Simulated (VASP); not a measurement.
# ZrCo3B2 (P6/mmm) in VASP: further runs

The runs below take ZrCo3B2 through single point, with r2SCAN.

Program: VASP 6.6.1. These are calculated values, not measurements. Logs are shortened: lines on timing, memory, paths and dates and some standing lists are left out, and cuts for length are marked.

### Step 1. The cell of the first run

It takes space group P6/mmm (No. 191, hexagonal). Conventional cell: a = 4.722 Å, b = 4.722 Å, c = 2.963 Å, α = 90.00°, β = 90.00°, γ = 120.00°. Within 3.6 Å of Zr (site symmetry 6/mmm) lie 6 B at 2.73 Å and 12 Co at 2.79 Å and 2 Zr at 2.96 Å. Within 2.8 Å of Co (site symmetry mmm) lie 4 B at 2.01 Å and 4 Co at 2.36 Å and 4 Zr at 2.79 Å. Within 2.8 Å of B (site symmetry -6m2) lie 6 Co at 2.01 Å and 3 B at 2.73 Å and 3 Zr at 2.73 Å.

### Step 2. Single point, r2SCAN (9.54 Å³/atom)

POSCAR

```
ZrCo3B2
1.0
    4.7222343211      0.0000000000      0.0000000000
   -2.3611171606      4.0895748847      0.0000000000
    0.0000000000      0.0000000000      2.9630367277
Zr Co B
1 3 2
Direct
    0.0000000000      0.0000000000      0.0000000000
    0.5000000000      0.0000000000      0.5000000000
    0.5000000000      0.5000000000      0.5000000000
    0.0000000000      0.5000000000      0.5000000000
    0.3333333333      0.6666666667      0.0000000000
    0.6666666667      0.3333333333      0.0000000000
```

INCAR.step1

```
SYSTEM = ZrCo3B2
ALGO = Normal
EDIFF = 1E-4
ENCUT = 520
GGA = PE
ISMEAR = 0
LASPH = .TRUE.
LCHARG = .FALSE.
LREAL = .FALSE.
LWAVE = .TRUE.
NBANDS = 32
NELM = 60
PREC = Accurate
SIGMA = 0.1
```

INCAR.step2

```
SYSTEM = ZrCo3B2
ALGO = Normal
EDIFF = 1E-6
ENCUT = 520
ISIF = 2
ISMEAR = 0
ISTART = 1
LASPH = .TRUE.
LCHARG = .TRUE.
LELF = .TRUE.
LMIXTAU = .TRUE.
LREAL = .FALSE.
LVHAR = .TRUE.
LWAVE = .FALSE.
METAGGA = R2SCAN
NBANDS = 32
NELM = 60
PREC = Accurate
SIGMA = 0.1
```

KPOINTS

```
k-points
0
G
  12 12 12
  0 0 0
```

Potentials or basis: VASP PAW PBE potentials, release 64 (Zr_sv, Co, B).

On the command line:

```
$ cat potpaw_PBE.64/Zr_sv/POTCAR potpaw_PBE.64/Co/POTCAR potpaw_PBE.64/B/POTCAR > POTCAR
$ cp INCAR.step1 INCAR
$ mpirun -np 1 vasp_std > vasp.out
$ cp INCAR.step2 INCAR
$ mpirun -np 1 vasp_std > vasp.out
```

OUTCAR:

```text
SYSTEM = ZrCo3B2
   EDIFF = 1E-6
   ENCUT = 520
   ISIF = 2
   ISMEAR = 0
   ISTART = 1
   LASPH = .TRUE.
   LREAL = .FALSE.
   METAGGA = R2SCAN
   NELM = 60
   PREC = Accurate

 ion  position               nearest neighbor table
   1  0.000  0.000  0.000-   5 2.73   6 2.73   6 2.73   5 2.73   6 2.73   5 2.73   3 2.79   3 2.79
                             3 2.79   3 2.79   2 2.79   2 2.79   2 2.79   2 2.79   4 2.79   4 2.79
   2  0.500  0.000  0.500-   5 2.01   6 2.01   5 2.01   6 2.01   4 2.36   4 2.36   3 2.36   3 2.36
                             1 2.79   1 2.79   1 2.79   1 2.79
   3  0.500  0.500  0.500-   5 2.01   6 2.01   5 2.01   6 2.01   4 2.36   4 2.36   2 2.36   2 2.36
                             1 2.79   1 2.79   1 2.79   1 2.79
   4  0.000  0.500  0.500-   5 2.01   6 2.01   5 2.01   6 2.01   2 2.36   2 2.36   3 2.36   3 2.36
                             1 2.79   1 2.79   1 2.79   1 2.79
   5  0.333  0.667  0.000-   4 2.01   4 2.01   2 2.01   2 2.01   3 2.01   3 2.01   1 2.73   1 2.73
                             1 2.73
   6  0.667  0.333  0.000-   4 2.01   4 2.01   2 2.01   2 2.01   3 2.01   3 2.01   1 2.73   1 2.73
                             1 2.73

  LATTYP: Found a hexagonal cell.
 ALAT       =     4.7222343211
 C/A-ratio  =     0.6274649935

  Lattice vectors:

 A1 = (   4.7222343211,   0.0000000000,   0.0000000000)
 A2 = (  -2.3611171606,   4.0895748847,   0.0000000000)
 A3 = (   0.0000000000,   0.0000000000,   2.9630367277)

Analysis of symmetry for initial positions (statically):
=====================================================================
 Subroutine PRICEL returns:
 Original cell was already a primitive cell.

 Routine SETGRP: Setting up the symmetry group for a
 hexagonal supercell.

 Subroutine GETGRP returns: Found 24 space group operations
 (whereof 24 operations were pure point group operations)
 out of a pool of 24 trial point group operations.

The static configuration has the point symmetry D_6h.

Analysis of symmetry for dynamics (positions and initial velocities):
=====================================================================
 Subroutine PRICEL returns:
 Original cell was already a primitive cell.

 Routine SETGRP: Setting up the symmetry group for a
 hexagonal supercell.

 Subroutine GETGRP returns: Found 24 space group operations
 (whereof 24 operations were pure point group operations)
 out of a pool of 24 trial point group operations.

The dynamic configuration has the point symmetry D_6h.

 Subroutine INISYM returns: Found 24 space group operations
 (whereof 24 operations are pure point group operations),
 and found     1 'primitive' translations

----------------------------------------------------------------------------------------

                                     Primitive cell

  volume of cell :      57.2220

  direct lattice vectors                    reciprocal lattice vectors
     4.722234321  0.000000000  0.000000000     0.211764163  0.122262097  0.000000000
    -2.361117161  4.089574885  0.000000000     0.000000000  0.244524193  0.000000000
     0.000000000  0.000000000  2.963036728     0.000000000  0.000000000  0.337491598

  length of vectors
     4.722234321  4.722234321  2.963036728     0.244524193  0.244524193  0.337491598

  position of ions in fractional coordinates (direct lattice)
     0.000000000  0.000000000  0.000000000
     0.500000000  0.000000000  0.500000000
     0.500000000  0.500000000  0.500000000
     0.000000000  0.500000000  0.500000000
     0.333333333  0.666666667  0.000000000
     0.666666667  0.333333333  0.000000000

  ion indices of the primitive-cell ions
   primitive index   ion index
                 1           1
                 2           2
                 3           3
                 4           4
                 5           5
                 6           6

----------------------------------------------------------------------------------------

 KPOINTS: k-points

Automatic generation of k-mesh.
 Grid dimensions read from file:
 generate k-points for:   12   12   12

 Generating k-lattice:

  Cartesian coordinates                     Fractional coordinates (reciprocal lattice)
     0.017647014  0.010188508  0.000000000     0.083333333  0.000000000  0.000000000
     0.000000000  0.020377016  0.000000000     0.000000000  0.083333333  0.000000000
     0.000000000  0.000000000  0.028124300     0.000000000  0.000000000  0.083333333

  Length of vectors
     0.020377016  0.020377016  0.028124300

  Shift w.r.t. Gamma in fractional coordinates (k-lattice)
     0.000000000  0.000000000  0.000000000

 Subroutine IBZKPT returns following result:
 ===========================================

 Found    133 irreducible k-points:

 Following reciprocal coordinates:
            Coordinates               Weight
  0.000000  0.000000  0.000000      1.000000
  0.083333  0.000000  0.000000      6.000000
  0.166667  0.000000  0.000000      6.000000
  0.250000  0.000000  0.000000      6.000000
  0.333333  0.000000  0.000000      6.000000
  0.416667  0.000000  0.000000      6.000000
[... 16 lines left out ...]
  0.250000  0.000000  0.083333     12.000000
  0.333333  0.000000  0.083333     12.000000
 [... further k-points ...]
   k-points           NKPTS =    133   k-points in BZ     NKDIM =    133   number of bands    NBANDS=     32
   number of dos      NEDOS =    301   number of ions     NIONS =      6
   total plane-waves  NPLWV =  31104
   dimension x,y,z NGX =    36 NGY =   36 NGZ =   24
   dimension x,y,z NGXF=    72 NGYF=   72 NGZF=   48
   ions per type =               1   3   2
   NGX,Y,Z   is equivalent  to a cutoff of  12.67, 12.67, 13.47 a.u.
   NGXF,Y,Z  is equivalent  to a cutoff of  25.35, 25.35, 26.93 a.u.
 SYSTEM =  ZrCo3B2
   PREC   = accura    normal or accurate (medium, high low for compatibility)
   ISTART =      1    job   : 0-new  1-cont  2-samecut
   ICHARG =      0    charge: 1-file 2-atom 10-const
   ISPIN  =      1    spin polarized calculation?
   LNONCOLLINEAR =      F non collinear calculations
   LSORBIT =      F    spin-orbit coupling
   LASPH  =      T    aspherical Exc in radial PAW
   ENCUT  =  520.0 eV  38.22 Ry    6.18 a.u.   8.78  8.78  5.51*2*pi/ulx,y,z
   NELM   =     60;   NELMIN=  2; NELMDL=  0     # of ELM steps
   EDIFF  = 0.1E-05   stopping-criterion for ELM
   LREAL  =      F    real-space projection
   EDIFFG = 0.1E-04   stopping-criterion for IOM
   NSW    =      0    number of steps for IOM
   IBRION =     -1    ionic relax: 0-MD 1-quasi-New 2-CG
   NFREE  =      0    steps in history (QN), initial steepest desc. (CG)
   ISIF   =      2    stress and relaxation
   ISYM   =      2    0-nonsym 1-usesym 2-fastsym
   POTIM  = 0.5000    time-step for ionic-motion
   TEBEG  =    0.0;   TEEND  =   0.0 temperature during run
   PSTRESS=    0.0 pullay stress
   NELECT =      45.0000    total number of electrons
   NUPDOWN=      -1.0000    fix difference up-down
   EMIN   =  10.00;   EMAX   =-10.00  energy-range for DOS
   EFERMI =   0.00;   METHOD = LEGACY
   ISMEAR =     0;   SIGMA  =   0.10  broadening in eV -4-tet -1-fermi 0-gaus
   EFERMI_NEDOS =   21; number of points for ismear=-14 and -15
   IALGO  =     38    algorithm
   IMIX   =      4    mixing-type and parameters
     AMIX     =   0.40;   BMIX     =  1.00
     AMIX_MAG =   1.60;   BMIX_MAG =  1.00
  volume/ion in A,a.u.               =       9.54        64.36
  Fermi-wavevector in a.u.,A,eV,Ry     =   1.511094  2.855553 31.067604  2.283404
  Thomas-Fermi vector in A             =   2.621197
   LORBIT       =      0    0 simple, 1 ext, 2 COOP (PROOUT), +10 PAW based schemes
   METAGGA = R2SCAN    functional components
   LHFCALC =     F    Hartree Fock is set to
   AEXX    =    0.0000 exact exchange contribution
   IVDW    =     0    specifies the selected vdW correction
   LEPSILON=     F    determine dielectric tensor
   LRPA    =     F    only Hartree local field effects (RPA)
 non-spin polarized calculation
 Gauss-broadening in eV      SIGMA  =   0.10
  energy-cutoff  :      520.00
  volume of cell :       57.22
 maximum number of plane-waves:      1555
 NGX is ok and might be reduce to    36
   NGX = 17   NGY = 17   NGZ = 11

 number of electron      45.0000006 magnetization

 Free energy of the ion-electron system (eV)
  ---------------------------------------------------
  ext. energy  EPLUGINS =         0.00000000
  ---------------------------------------------------
  free energy    TOTEN  =       -79.84745611 eV

  energy without entropy =      -79.83586480  energy(sigma->0) =      -79.84166045

 E-fermi :  11.6550     XC(G=0): -14.6544

 val. band max:       11.6439854106   @ k =   0.2500   0.2500   0.4167
 cond. band min:      11.6701112240   @ k =   0.2500   0.1667   0.0000
 fundamental gap:      0.0261258135
 Fermi energy:        11.6549638522

 k-point     1 :       0.0000    0.0000    0.0000
  band No.  band energies     occupation
      1     -38.8516      2.00000
      2     -16.2407      2.00000
      3     -16.2407      2.00000
      4     -15.7475      2.00000
      5      -0.8620      2.00000
      6       4.7532      2.00000
[... 24 lines left out ...]
     31      18.3608      0.00000
     32      19.9505      0.00000

 k-point     2 :       0.0833    0.0000    0.0000
  band No.  band energies     occupation
      1     -38.8515      2.00000
      2     -16.2439      2.00000
      3     -16.2417      2.00000
      4     -15.7477      2.00000
      5      -0.7953      2.00000
      6       4.2884      2.00000
[... 24 lines left out ...]
     31      18.3383      0.00000
     32      19.9739      0.00000
[... 733 lines left out ...]
     31      18.2226      0.00000
     32      19.3702      0.00000

 k-point    24 :       0.3333    0.0000    0.0833
  band No.  band energies     occupation
      1     -38.8421      2.00000
      2     -16.2657      2.00000
      3     -16.2424      2.00000
      4     -15.8251      2.00000
      5       0.2238      2.00000
      6       2.5383      2.00000
[... 24 lines left out ...]
     31      18.3048      0.00000
     32      18.8083      0.00000

 [... further k-points ...]
[... 5 lines left out ...]
  --------------------------------------------------------------------------------------
  -------------------------------------------------------------------------------------
  Total        6.6854611      6.6854611      6.7030152     -0.0000000      0.0000000      0.0000000
  in kB      187.1885208    187.1885208    187.6800259     -0.0000000      0.0000000      0.0000000
  external PRESSURE =     187.3523559 kB  Pullay stress =       0.0000000 kB

 VOLUME and BASIS-vectors are now :
 -----------------------------------------------------------------------------
  energy-cutoff  :      520.00
  volume of cell :       57.22
      direct lattice vectors                 reciprocal lattice vectors
     4.722234321  0.000000000  0.000000000     0.211764163  0.122262097  0.000000000
    -2.361117161  4.089574885  0.000000000     0.000000000  0.244524193  0.000000000
     0.000000000  0.000000000  2.963036728     0.000000000  0.000000000  0.337491598

 POSITION                                       TOTAL-FORCE (eV/Angst)
 -----------------------------------------------------------------------------------
      0.00000      0.00000      0.00000         0.000000      0.000000      0.000000
      2.36112      0.00000      1.48152         0.000000      0.000000      0.000000
      1.18056      2.04479      1.48152         0.000000      0.000000      0.000000
     -1.18056      2.04479      1.48152         0.000000      0.000000      0.000000
     -0.00000      2.72638      0.00000        -0.000000      0.000000      0.000000
      2.36112      1.36319      0.00000        -0.000000      0.000000      0.000000
 -----------------------------------------------------------------------------------
    total drift:                                0.000000      0.000000      0.000000

  FREE ENERGIE OF THE ION-ELECTRON SYSTEM (eV)
  ---------------------------------------------------
  free  energy   TOTEN  =       -79.8474561078 eV

  energy  without entropy=      -79.8358647968  energy(sigma->0) =      -79.84166045
```

Wall time 6.1 min (1 thread of Intel Xeon 6975P-C (Granite Rapids), shared host); peak memory 0.34 GiB.

Results:

```
Free energy            : -79.8475 eV
Pressure               : 18.7 GPa
Band gap on the k mesh : zero (an odd number of electrons rules out a gap without spin polarisation)
```

Levels at points of the mesh, in eV from the Fermi level:
```tsv
k point	band 18	band 19	band 20	band 21	band 22	band 23	band 24	band 25	band 26	band 27
(0.00, 0.00, 0.00)	-0.98	-0.98	-0.87	-0.87	-0.72	0.54	0.67	0.90	1.68	1.68
(0.50, 0.00, 0.00)	-1.92	-1.89	-1.57	-0.92	-0.78	-0.08	0.97	1.60	2.40	3.70
(0.00, 0.00, 0.50)	-1.32	-1.32	-1.20	-1.13	-0.90	-0.90	-0.41	-0.41	0.68	4.76
(0.50, 0.00, 0.50)	-1.48	-1.25	-1.03	-0.91	-0.66	-0.45	-0.27	1.15	2.34	3.03
```

Caveat: the cell stands under pressure; the PAW data sets were made with another functional, which shifts forces and pressure a little; the run has no spin polarisation.

### Step 3. Single point, r2SCAN (9.84 Å³/atom)

This run uses another cell than the first one, of 9.84 Å³/atom.

Changes to POSCAR since step 2:

```diff
@@ -2,5 +2,5 @@
 1.0
-    4.7222343211      0.0000000000      0.0000000000
-   -2.3611171606      4.0895748847      0.0000000000
-    0.0000000000      0.0000000000      2.9630367277
+    4.7684382121      0.0000000000      0.0000000000
+   -2.3842191061      4.1295886280      0.0000000000
+    0.0000000000      0.0000000000      2.9986353946
 Zr Co B
```

INCAR.step1

```
PREC = Accurate
ENCUT = 520
ISMEAR = 0
SIGMA = 0.1
LREAL = F
LASPH = T
NELM = 100
NBANDS = 32
GGA = PE
ALGO = Normal
EDIFF = 1E-4
LWAVE = T
LCHARG = F
```

INCAR.step2

```
PREC = Accurate
ENCUT = 520
EDIFF = 1E-6
ISMEAR = 0
SIGMA = 0.1
LREAL = F
LASPH = T
NELM = 100
ALGO = Normal
ISIF = 2
LWAVE = F
LCHARG = F
METAGGA = R2SCAN
LMIXTAU = T
NBANDS = 32
ISTART = 1
```

KPOINTS

```
Automatic mesh
0
Gamma
  12 12 12
```

Potentials or basis: VASP PAW PBE potentials, release 64 (Zr_sv, Co, B).

On the command line:

```
$ cat potpaw_PBE.64/Zr_sv/POTCAR potpaw_PBE.64/Co/POTCAR potpaw_PBE.64/B/POTCAR > POTCAR
$ cp INCAR.step1 INCAR
$ mpirun -np 1 vasp_std > vasp.out
$ cp INCAR.step2 INCAR
$ mpirun -np 1 vasp_std > vasp.out
```

It took 6.8 min on 1 thread of Intel Xeon 6975P-C (Granite Rapids), shared host; peak memory 0.36 GiB.

It converged, with:

```
Free energy            : -80.0025 eV
Pressure               : 8.7 GPa
Band gap on the k mesh : zero (an odd number of electrons rules out a gap without spin polarisation)
```

Stress tensor (GPa, compression positive):
```
8.71 0.00 0.00
0.00 8.71 0.00
0.00 0.00 8.61
```

Levels at points of the mesh, in eV from the Fermi level:
```csv
k point,band 18,band 19,band 20,band 21,band 22,band 23,band 24,band 25,band 26,band 27
"(0.00, 0.00, 0.00)",-0.98,-0.98,-0.84,-0.84,-0.69,0.55,0.64,0.86,1.61,1.61
"(0.50, 0.00, 0.00)",-1.84,-1.82,-1.50,-0.88,-0.75,-0.04,0.95,1.53,2.31,3.61
"(0.00, 0.00, 0.50)",-1.26,-1.26,-1.18,-1.07,-0.86,-0.86,-0.41,-0.41,0.65,4.51
"(0.50, 0.00, 0.50)",-1.41,-1.19,-1.01,-0.87,-0.65,-0.44,-0.24,1.11,2.22,2.92
```

Caveat: the cell stands under pressure; the PAW data sets were made with another functional, which shifts forces and pressure a little; the run has no spin polarisation.

(Part 1 of 2 ends here.)

The gap in the log of VASP goes by the Fermi energy; the results here count the filled bands.